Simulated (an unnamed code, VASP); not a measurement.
# ScS: VASP beside the unnamed code

Aim: how closely do two programs agree when they are given the same cell, functional and k mesh?

Main program and level: unnamed code; plane waves, with VASP 6.6.1 beside it; relaxation of cell and atoms at PBEsol.

The database entry behind the starting cell differs from later determinations by our own check (about 0.5 % short, Sc-poor sample), so it need not match the best structure at ambient conditions.

### 1. Starting point

The structure is cubic, space group Fm-3m (No. 225). The conventional cell has a = 5.166 Å, b = 5.166 Å, c = 5.166 Å, α = 90.00°, β = 90.00°, γ = 90.00°. Nearest to Sc lie 6 S at 2.58 Å. Nearest to S lie 6 Sc at 2.58 Å. Farther neighbours and most contacts between anions are not listed.

### 2. VASP: relaxation of cell and atoms, PBEsol

The relaxed volume is the usual yardstick between codes: its relative difference is about their pressure difference at one cell divided by the bulk modulus.

Lines of VASP's logs that name or quote its potential files are left out.

The input, INCAR:

```
SYSTEM = ScS
PREC = Accurate
ENCUT = 450
EDIFF = 1E-06
NELM = 100
ISMEAR = 1
SIGMA = 0.1
LREAL = .FALSE.
ALGO = Normal
GGA = PS
NBANDS = 14
LORBIT = 11
LWAVE = .FALSE.
LCHARG = .FALSE.
KPAR = 2
IBRION = 2
NSW = 50
ISIF = 3
EDIFFG = -0.01
```

The input, POSCAR:

```
ScS
1.0
    0.0000000000      2.5830000000      2.5830000000
    2.5830000000      0.0000000000      2.5830000000
    2.5830000000      2.5830000000      0.0000000000
Sc S
1 1
Direct
    0.5000000000      0.5000000000      0.5000000000
    0.0000000000      0.0000000000      0.0000000000
```

The input, KPOINTS:

```
Automatic mesh
0
Gamma
10 10 10
0 0 0
```

PAW data sets: Sc_sv and S (PBE family, release 64).

On the command line:

```bash
$ mpirun -np 2 vasp_std
```

Numbers of over 12 decimals in the logs are rounded to 6 here.

What it wrote:

```text
[banner, memory and clock lines left out]
running    2 mpi-ranks, on    1 nodes
 distrk:  each k-point on    1 cores,    2 groups
 distr:  one band on    1 cores,    1 groups

 POSCAR found type information on POSCAR ScS
 POSCAR found :  2 types and       2 ions
|                                                                             |
|               ----> ADVICE to this user running VASP <----                  |
|                                                                             |
|     You enforced a specific xc type in the INCAR file but a different       |
|     [... a line on the potential file left out ...]
|     I HOPE YOU KNOW WHAT YOU ARE DOING!                                     |
|                                                                             |

 LDA part: xc-table for (Slater+PW92), standard interpolation
 POSCAR, INCAR and KPOINTS ok, starting setup
 FFT: planning ... GRIDC
 FFT: planning ... GRID_SOFT
 FFT: planning ... GRID
 WAVECAR not read
 entering main loop
       N       E                     dE             d eps       ncg     rms          rms(c)
DAV:   1     0.146156611394E+03    0.14616E+03   -0.76978E+03  1348   0.106E+03
DAV:   2    -0.753039062261E+01   -0.15369E+03   -0.14808E+03  1330   0.368E+02
DAV:   3    -0.161606236820E+02   -0.86302E+01   -0.83796E+01  2044   0.852E+01
DAV:   4    -0.163742300884E+02   -0.21361E+00   -0.21295E+00  1656   0.115E+01
DAV:   5    -0.163795852119E+02   -0.53551E-02   -0.53540E-02  1902   0.168E+00    0.996E+00
DAV:   6    -0.150098279792E+02    0.13698E+01   -0.37620E+00  2144   0.247E+01    0.432E+00
DAV:   7    -0.149749126630E+02    0.34915E-01   -0.15147E-01  1986   0.375E+00    0.264E+00
DAV:   8    -0.149653779238E+02    0.95347E-02   -0.33019E-02  1620   0.159E+00    0.796E-01
DAV:   9    -0.149640903118E+02    0.12876E-02   -0.33761E-03  2070   0.689E-01    0.317E-01
DAV:  10    -0.149641145866E+02   -0.24275E-04   -0.28197E-04  1916   0.183E-01    0.606E-02
DAV:  11    -0.149640986447E+02    0.15942E-04   -0.88729E-05  2058   0.135E-01    0.263E-02
DAV:  12    -0.149640975324E+02    0.11123E-05   -0.62309E-06  2008   0.312E-02    0.128E-02
DAV:  13    -0.149640972606E+02    0.27187E-06   -0.57830E-07   730   0.135E-02
   1 F= -.14964097E+02 E0= -.14964312E+02  d E =-.149641E+02
 curvature:   0.00 expect dE= 0.000E+00 dE for cont linesearch  0.000E+00
 trial: gam= 0.00000 g(F)=  0.137E-58 g(S)=  0.282E-02 ort = 0.000E+00 (trialstep = 0.100E+01)
 search vector abs. value=  0.282E-02
 bond charge predicted
       N       E                     dE             d eps       ncg     rms          rms(c)
DAV:   1    -0.149883138634E+02   -0.24216E-01   -0.67908E-01  1568   0.115E+01    0.124E+00
DAV:   2    -0.149677280960E+02    0.20586E-01   -0.47083E-02  1616   0.319E+00    0.397E-01
DAV:   3    -0.149646250786E+02    0.31030E-02   -0.87008E-03  2072   0.991E-01    0.125E-01
DAV:   4    -0.149645186570E+02    0.10642E-03   -0.27824E-04  1542   0.161E-01    0.110E-01
DAV:   5    -0.149645144587E+02    0.41983E-05   -0.30213E-05  1744   0.631E-02    0.143E-02
DAV:   6    -0.149645144733E+02   -0.14585E-07   -0.17860E-06  1386   0.108E-02
   2 F= -.14964514E+02 E0= -.14964716E+02  d E =-.417213E-03
 trial-energy change:   -0.000417  1 .order   -0.000436   -0.002815    0.001944
 step:   0.5859(harm=  0.5915)  dis= 0.00000  next Energy=   -14.964918 (dE=-0.821E-03)
 bond charge predicted
       N       E                     dE             d eps       ncg     rms          rms(c)
DAV:   1    -0.149690234906E+02   -0.45090E-02   -0.11747E-01  1574   0.481E+00    0.512E-01
DAV:   2    -0.149654825551E+02    0.35409E-02   -0.82513E-03  1610   0.134E+00    0.165E-01
DAV:   3    -0.149649547087E+02    0.52785E-03   -0.14556E-03  2072   0.397E-01    0.491E-02
DAV:   4    -0.149649311085E+02    0.23600E-04   -0.52633E-05  1620   0.708E-02    0.448E-02
DAV:   5    -0.149649247511E+02    0.63575E-05   -0.47016E-06  1660   0.243E-02    0.691E-03
DAV:   6    -0.149649243717E+02    0.37933E-06   -0.36748E-07   742   0.505E-03
   3 F= -.14964924E+02 E0= -.14965132E+02  d E =-.827111E-03
 curvature:  -0.30 expect dE=-0.267E-07 dE for cont linesearch -0.267E-07
 trial: gam= 0.00000 g(F)=  0.105E-58 g(S)=  0.902E-07 ort =-0.159E-04 (trialstep = 0.917E+00)
 search vector abs. value=  0.903E-07
 reached required accuracy - stopping structural energy minimisation
```

Hardware: 2 MPI ranks of AMD EPYC 7R43 (Zen 3), shared host.

Parts of OUTCAR (step 2):

```text
ion  position               nearest neighbor table
   1  0.500  0.500  0.500-   2 2.58   2 2.58   2 2.58   2 2.58   2 2.58   2 2.58
   2  0.000  0.000  0.000-   1 2.58   1 2.58   1 2.58   1 2.58   1 2.58   1 2.58

  LATTYP: Found a face centered cubic cell.
 ALAT       =     5.1660000000

 Subroutine GETGRP returns: Found 48 space group operations
 (whereof 48 operations were pure point group operations)

The static configuration has the point symmetry O_h .

 Found     47 irreducible k-points:

   k-points           NKPTS =     47   k-points in BZ     NKDIM =     47   number of bands    NBANDS=     14

   dimension x,y,z NGX =    28 NGY =   28 NGZ =   28
   dimension x,y,z NGXF=    56 NGYF=   56 NGZF=   56

   ENCUT  =  450.0 eV  33.07 Ry    5.75 a.u.   6.32  6.32  6.32*2*pi/ulx,y,z

   NELECT =      17.0000    total number of electrons

 k-points in reciprocal lattice and weights: Automatic mesh
   0.00000000  0.00000000  0.00000000       0.001
   0.10000000  0.00000000  0.00000000       0.008
   0.20000000  0.00000000  0.00000000       0.008
   0.30000000  0.00000000  0.00000000       0.008
   0.40000000  0.00000000  0.00000000       0.008
   0.50000000  0.00000000  0.00000000       0.004
   0.10000000  0.10000000  0.00000000       0.006
   0.20000000  0.10000000  0.00000000       0.024
   0.30000000  0.10000000  0.00000000       0.024
[...]
-0.30000000  0.40000000  0.20000000       0.024
  -0.30000000  0.50000000  0.20000000       0.012

 average (electrostatic) potential at core
       1 -43.7405       2 -85.3255

 E-fermi :   7.7910

 k-point     1 :       0.0000    0.0000    0.0000
  band No.  band energies     occupation
    ...
      7       4.8051      2.00000
      8       4.8051      2.00000
      9       7.3977      2.00000
     10       7.3977      2.00000
     11       7.3977      2.00000
     12       7.9253     -0.06724
     13       7.9253     -0.06724
     14      10.3980      0.00000

 k-point     2 :       0.1000    0.0000    0.0000
  band No.  band energies     occupation
    ...
      7       4.4454      2.00000
      8       4.4454      2.00000
      9       7.5813      2.01154
     10       7.5813      2.01154
     11       7.6068      2.02578
     12       8.4074     -0.00000
     13       8.4074     -0.00000
     14      10.9446      0.00000

 k-point     3 :       0.2000    0.0000    0.0000
  band No.  band energies     occupation
    ...
      4     -20.9913      2.00000
      5      -7.4304      2.00000
      6       2.7542      2.00000
      7       3.7856      2.00000
      8       3.7856      2.00000
      9       7.9087     -0.07016
     10       8.0120     -0.00766
     11       8.0120     -0.00766
     12       9.5092     -0.00000
     13       9.5092     -0.00000
    ...

  Total        0.0011163      0.0011163      0.0011163     -0.0000000     -0.0000000      0.0000000
  in kB        0.0523279      0.0523279      0.0523279     -0.0000000     -0.0000000      0.0000000
  external PRESSURE =       0.0523279 kB  Pullay stress =       0.0000000 kB

  energy-cutoff  :      450.00
  volume of cell :       34.18
      direct lattice vectors                 reciprocal lattice vectors
    -0.000000000  2.575799593  2.575799593    -0.194114481  0.194114481  0.194114481
     2.575799593  0.000000000  2.575799593     0.194114481 -0.194114481  0.194114481
     2.575799593  2.575799593  0.000000000     0.194114481  0.194114481 -0.194114481

 POSITION                                       TOTAL-FORCE (eV/Angst)
 -----------------------------------------------------------------------------------
      2.57580      2.57580      2.57580        -0.000000      0.000000      0.000000
      0.00000      0.00000      0.00000         0.000000     -0.000000     -0.000000
 -----------------------------------------------------------------------------------
    total drift:                                0.000000      0.000000      0.000000

  FREE ENERGIE OF THE ION-ELECTRON SYSTEM (eV)
  ---------------------------------------------------
  free  energy   TOTEN  =       -14.9649243717 eV

  energy  without entropy=      -14.9655469339  energy(sigma->0) =      -14.96513189

 reached required accuracy - stopping structural energy minimisation

 total charge
# of ion       s       p       d       tot
------------------------------------------
    1        2.162   6.147   1.218   9.527
    2        1.307   2.473   0.000   3.779
--------------------------------------------------
tot          3.469   8.620   1.218  13.306

[... 3 further parts left out ...]
```

CONTCAR:

```
ScS
   1.00000000000000
    -0.0000000000000000    2.5757995932667095    2.5757995932667095
     2.5757995932667095    0.0000000000000000    2.5757995932667095
     2.5757995932667095    2.5757995932667095    0.0000000000000000
  Sc              S
     1     1
Direct
     0.5000000000000000    0.5000000000000000    0.5000000000000000
     0.0000000000000000    0.0000000000000000    0.0000000000000000
```

### 3. The unnamed code: relaxation of cell and atoms, PBEsol

The unnamed code runs on its default PAW (the set named soft_2) files.

The same cell, functional, mesh and smearing now go to the unnamed code, which takes its cutoff from its data sets.

The input, input.yaml:

```yaml
crystal:
  lattice:
    - [0.0, 2.583, 2.583]
    - [2.583, 0.0, 2.583]
    - [2.583, 2.583, 0.0]
  atoms:
    - { symbol: Sc, position: [0.5, 0.5, 0.5] }
    - { symbol: S, position: [0.0, 0.0, 0.0] }
hamiltonian:
  xc: pbesol
  pseudopotentials: { kind: paw }
kpoints:
  mp_grid: { grid: [10, 10, 10] }
scf:
  occupations: { method: methfessel_paxton, width: 0.1 }
relax:
  f_tol: 0.01
  max_steps: 60
  cell: { stress_tol: 0.05 }
output:
  forces: true
  stress: true
```

On the command line:

```bash
$ dft run input.yaml --threads 4 --pin off --max-ram 9216MiB --backend cpu --events-out ev --progress --plain --runs-dir out
```

What it wrote:

```text
Engine: dft, aarch64-unknown-linux-gnu
Pseudopotentials: kind: paw
Pseudopotential: Sc, paw, valence charge 11, recommended cutoff 420 eV (normal), Sc.paw
Pseudopotential: S, paw, valence charge 6, recommended cutoff 420 eV (normal), S.paw
Functional definition: PBEsol
  exchange = pbesol_x
  correlation = pbesol_c
Crystal: 2 atoms, lattice volume = 34.467 Å³
Basis set: ecut = 420 eV, 645 PW (Γ), exchange–correlation on 50×50×50 points (8 copies of the dense FFT grid, shifted against one another)
Bands: 13, of which v1, the nominal top of the filled ones, is band 9 counted from 1 (8 counted from 0)
Symmetry: 48 space group operations
Space group: Fm-3m (ITA 225), of the structure as read, at distance tolerance 3.3e-5 Å
k-points: 47 of 1000
Non-local potential: Sc, projectors of the file, l = 0: 3, l = 1: 2, l = 2: 3, l = 3: 1
Non-local potential: S, projectors of the file, l = 0: 2, l = 1: 2, l = 2: 2
PAW form: soft (Blöchl's): semilocal exchange-correlation on the pseudo side does not see the compensation charge
PAW frozen core: Sc, regenerated for the run's functional, and the local potential with it (the file was generated under x = pbe(κ = 0.804, μ = 0.219515), c = pbe(β = 0.066725))
PAW frozen core: S, regenerated for the run's functional, and the local potential with it (the file was generated under x = pbe(κ = 0.804, μ = 0.219515), c = pbe(β = 0.066725))
PAW one-centre angular grid: Sc, 590 points (default); XC on 64 Gauss nodes
PAW one-centre angular grid: S, 110 points (default); XC on 64 Gauss nodes
Initial density: superposition of atomic densities (neutral atoms: chi_scale 0, normalization atom), corrected by the library's trained network
Initial wavefunctions: pseudopotential atomic-orbital guess
Functional: x = pbesol(κ = 0.804, μ = 0.123457), c = pbesol(β = 0.046)
SCF iter   1: F=—  HF=-3000.281163 eV  |F-HF|=—  |Δ(HF+E_count)|=         —  Δρ=4.41e-3  dr2=9.13e-3  ethr=1.77e-3  ⟨swp⟩=6.2  Hψ=7231  notcnv=0
automatic band count: the SCF goes on with 17 bands, as 13 were too few: the levels above may hold too much charge
preconditioner: auto → none  [metal: Δε(μ)=0.043 eV  Ē_g=11.313 eV  σ=0.100 eV  W_gap=0.35  n_scr=8 (ndim 8)  ℏωp=19.0 eV  f_vac=0.000  D(μ)=0.73/eV (n_scr^D=0)  sad-step TF]
SCF iter   2: F=—  HF=-3000.279138 eV  |F-HF|=—  |Δ(HF+E_count)|=   2.02e-3  S|Δr|=    0.00e0  Δρ=3.13e-3  dr2=5.27e-3  ethr=5.37e-5  ⟨swp⟩=1.0  Hψ=1175  notcnv=0
SCF iter   3: F=—  HF=-3000.277660 eV  |F-HF|=—  |Δ(HF+E_count)|=   1.48e-3  S|Δr|=    0.00e0  Δρ=5.62e-4  dr2=1.01e-4  ethr=3.10e-5  ⟨swp⟩=2.0  Hψ=859  notcnv=0
SCF iter   4: F=—  HF=-3000.277636 eV  |F-HF|=—  |Δ(HF+E_count)|=   2.37e-5  S|Δr|=    0.00e0  Δρ=1.23e-4  dr2=8.69e-6  ethr=5.96e-7  ⟨swp⟩=2.3  Hψ=1014  notcnv=0
SCF iter   5: F=—  HF=-3000.277619 eV  |F-HF|=—  |Δ(HF+E_count)|=   1.73e-5  S|Δr|=    0.00e0  Δρ=1.89e-5  dr2=2.01e-7  ethr=5.11e-8  ⟨swp⟩=2.1  Hψ=813  notcnv=0
SCF iter   6: F=-3000.277619 eV  HF=-3000.277619 eV  |F-HF|=6.46e-10  |Δ(HF+E_count)|=   3.20e-8  S|Δr|=    0.00e0  Δρ=1.74e-6  dr2=1.32e-9  ethr=5.88e-10  ⟨swp⟩=4.0  Hψ=1997  notcnv=0
SCF 1 converged in 6 iterations: F = -3000.277619 eV  dr2 = 1.32e-9
  greatest PAW one-centre occupation: 0.998 electrons in one spin orbital (limit 2), on the Sc atom at site 0 (counted from 0), in its partial waves of l = 0
relax step   1: F+E_penalty+E_count = -3000.27761898 eV  Δ(F+E_penalty+E_count) = +0.000e0 eV  max|allowed force component| = 1.949e-29 eV/Å  Δτ_max = 0.0000 Å  P = -1.256 GPa  Ω = 34.467 Å³  (6 SCF iters, dr2 threshold 1.00e-7 eV, accepted)
[...]
relax step   2: F+E_penalty+E_count = -3000.27922559 eV  Δ(F+E_penalty+E_count) = -1.607e-3 eV  max|allowed force component| = 2.090e-29 eV/Å  Δτ_max = 0.0000 Å  P = +0.120 GPa  Ω = 34.030 Å³  energy of the carried Pulay correction = +3.567e-5 eV  (3 SCF iters, dr2 threshold 2.00e-7 eV, accepted)
[...]
relax step   3: F+E_penalty+E_count = -3000.27923634 eV  Δ(F+E_penalty+E_count) = -1.075e-5 eV  max|allowed force component| = 1.689e-29 eV/Å  Δτ_max = 0.0000 Å  P = -0.003 GPa  Ω = 34.068 Å³  energy of the carried Pulay correction = +3.257e-5 eV  (2 SCF iters, dr2 threshold 3.62e-8 eV, accepted)
[...]
relax step   4: F+E_penalty+E_count = -3000.27919992 eV  Δ(F+E_penalty+E_count) = +3.642e-5 eV  max|allowed force component| = 1.545e-30 eV/Å  Δτ_max = 0.0000 Å  P = -0.002 GPa  Ω = 34.068 Å³  stress off target by 2.13e-3 GPa  SCF on the basis re-selected at this cell (its energy is not comparable with the rows above)  (5 SCF iters)
basis re-selected at this cell: Δ(F+E_penalty+E_count) = +3.642e-5 eV, ΔP = +0.000 GPa vs the last step (what re-selecting the basis moved, of the pressure what is left beyond the Pulay correction that the steps carried, after the strain that the cell walked since its last selection, with what the two solves' SCF thresholds leave and, on support functions, any second-order correction that the steps lacked; it is no m [...]
SCF converged after 5 iterations
Stability not checked: this state was not tested for a lower state beside it, because cold or Methfessel-Paxton smearing, or corrected tetrahedra, fill the levels in a way that the test cannot read (fill_not_monotonic; see scf.lower_state_search)
Free energy (F): -3000.279200 eV
Harris-Foulkes:  -3000.279200 eV  (|F-HF|=0.00e0)
Internal energy: -3000.279817 eV  (E = F + TS)
E sigma→0 (E₀):  -3000.279354 eV
Entropy (-TS):   0.000617 eV (0.308 meV/atom)
Fermi energy:    12.572801 eV
--- Per-component energies (eV) ---
  E_band       = -121.596757
  E_kinetic    = 373.762075
  E_local      = -851.570146  (includes V_loc(G=0)·N_el)
  E_nonlocal   = 111.951360
  E_hartree    = 292.902897
  E_xc         = -202.642596
  E_vxc        = -220.196255  (∫ρ·V_xc dr)
  E_paw        = -1516.501534  (= ΣΔE_a)
  E_vpaw       = -121.349610  (= ΣTr[D̂ρ^β])
  E_aug_tail   = 0.000013  (compensation charges beyond the density's cutoff)
  E_ewald      = -1208.372862
  E_core_change = 0.190974  (= ΣΔE_core)
  E_smearing   = 0.000617  (= −TS)
  E_closure    = -0.000000  (closes the sum)
  Σ components = -3000.279200   (vs F -3000.279200, Δ=0.00e0)
--- Forces (eV/Å), atoms counted from 1 ---
  atom   1  Sc     0.00000000    -0.00000000     0.00000000
  atom   2  S     -0.00000000     0.00000000     0.00000000
  max |Σ_I F_I| component: 1.25e-30 eV/Å
--- Stress (GPa, compression-positive) ---
       -0.002130      -0.000000       0.000000
       -0.000000      -0.002130       0.000000
        0.000000      -0.000000      -0.002130
  P = ⅓ Tr σ = -0.0021 GPa (-0.021 kbar)
--- Relaxed structure (3 steps of the walk, 3 accepted, 1 SCFs on fresh bases) ---
  F+E_penalty+E_count = -3000.27919992 eV   max|allowed force component| = 1.545e-30 eV/Å   (the final SCF, on the basis selected at the relaxed cell)
  cell:  # Å, volume = 34.0677 Å³
    - [0, 2.572988, 2.572988]
    - [2.572988, 0, 2.572988]
    - [2.572988, 2.572988, 0]
  atoms:
    - { symbol: Sc, position: [0.5, 0.5, 0.5] }
    - { symbol: S, position: [0, 0, 0] }
```

The job ended after 1.3 s (4 threads of Arm Neoverse V2, shared host; peak memory 0.33 GiB).

### 4. Comparison

Known differences besides the PAW data sets themselves: both relaxations stop at a tolerance, which leaves soft axes loose, and VASP keeps its plane-wave basis; the cutoff is 420 eV in the unnamed code and 450 eV in VASP; the unnamed code makes its cores anew for this functional, VASP keeps those of its PBE data sets; VASP leaves aspherical gradient terms in its spheres out (LASPH is not set), the unnamed code keeps them; the unnamed code adds a Pulay correction to the stress that steers its cell, VASP none. Total energies have different zeros and are not compared.

Compared:

```tsv
quantity	unnamed code	VASP	difference
volume (Å³)	34.07	34.18	-0.33 %
edge a after relaxation, in the typed setting (Å)	3.639	3.643	-0.11 %
```

The walks stopped with 0.00 GPa left in the unnamed code and 0.01 GPa in VASP; each walk ends within a tolerance, so the volume difference is uncertain by about these residues over the bulk modulus, most in soft cells.

### 5. What came out

| Property | Result |
| --- | --- |
| difference in volume (relaxation of cell and atoms, PBEsol) | -0.33 % |

**Reading.** The difference in volume is -0.33 % (relaxation of cell and atoms, PBEsol), within the 1.2 % picked in this series as the mark of a large difference, as far as the stopping tolerances let one tell. How closely two codes agree says nothing of how well the functional describes the real material.

[Lines on the potential files, build, host, timing and source positions are cut from VASP's logs without a mark.]

[Logs are printed without paths, hosts, clocks, repeated set-up lines and the standing remarks that a program may print on its own settings, such as how far it seeks lower states.]

[Hosts, paths, dates, database ids (printed as entryN), source tags and the programs' standing remarks are cut or masked in the printed files.]
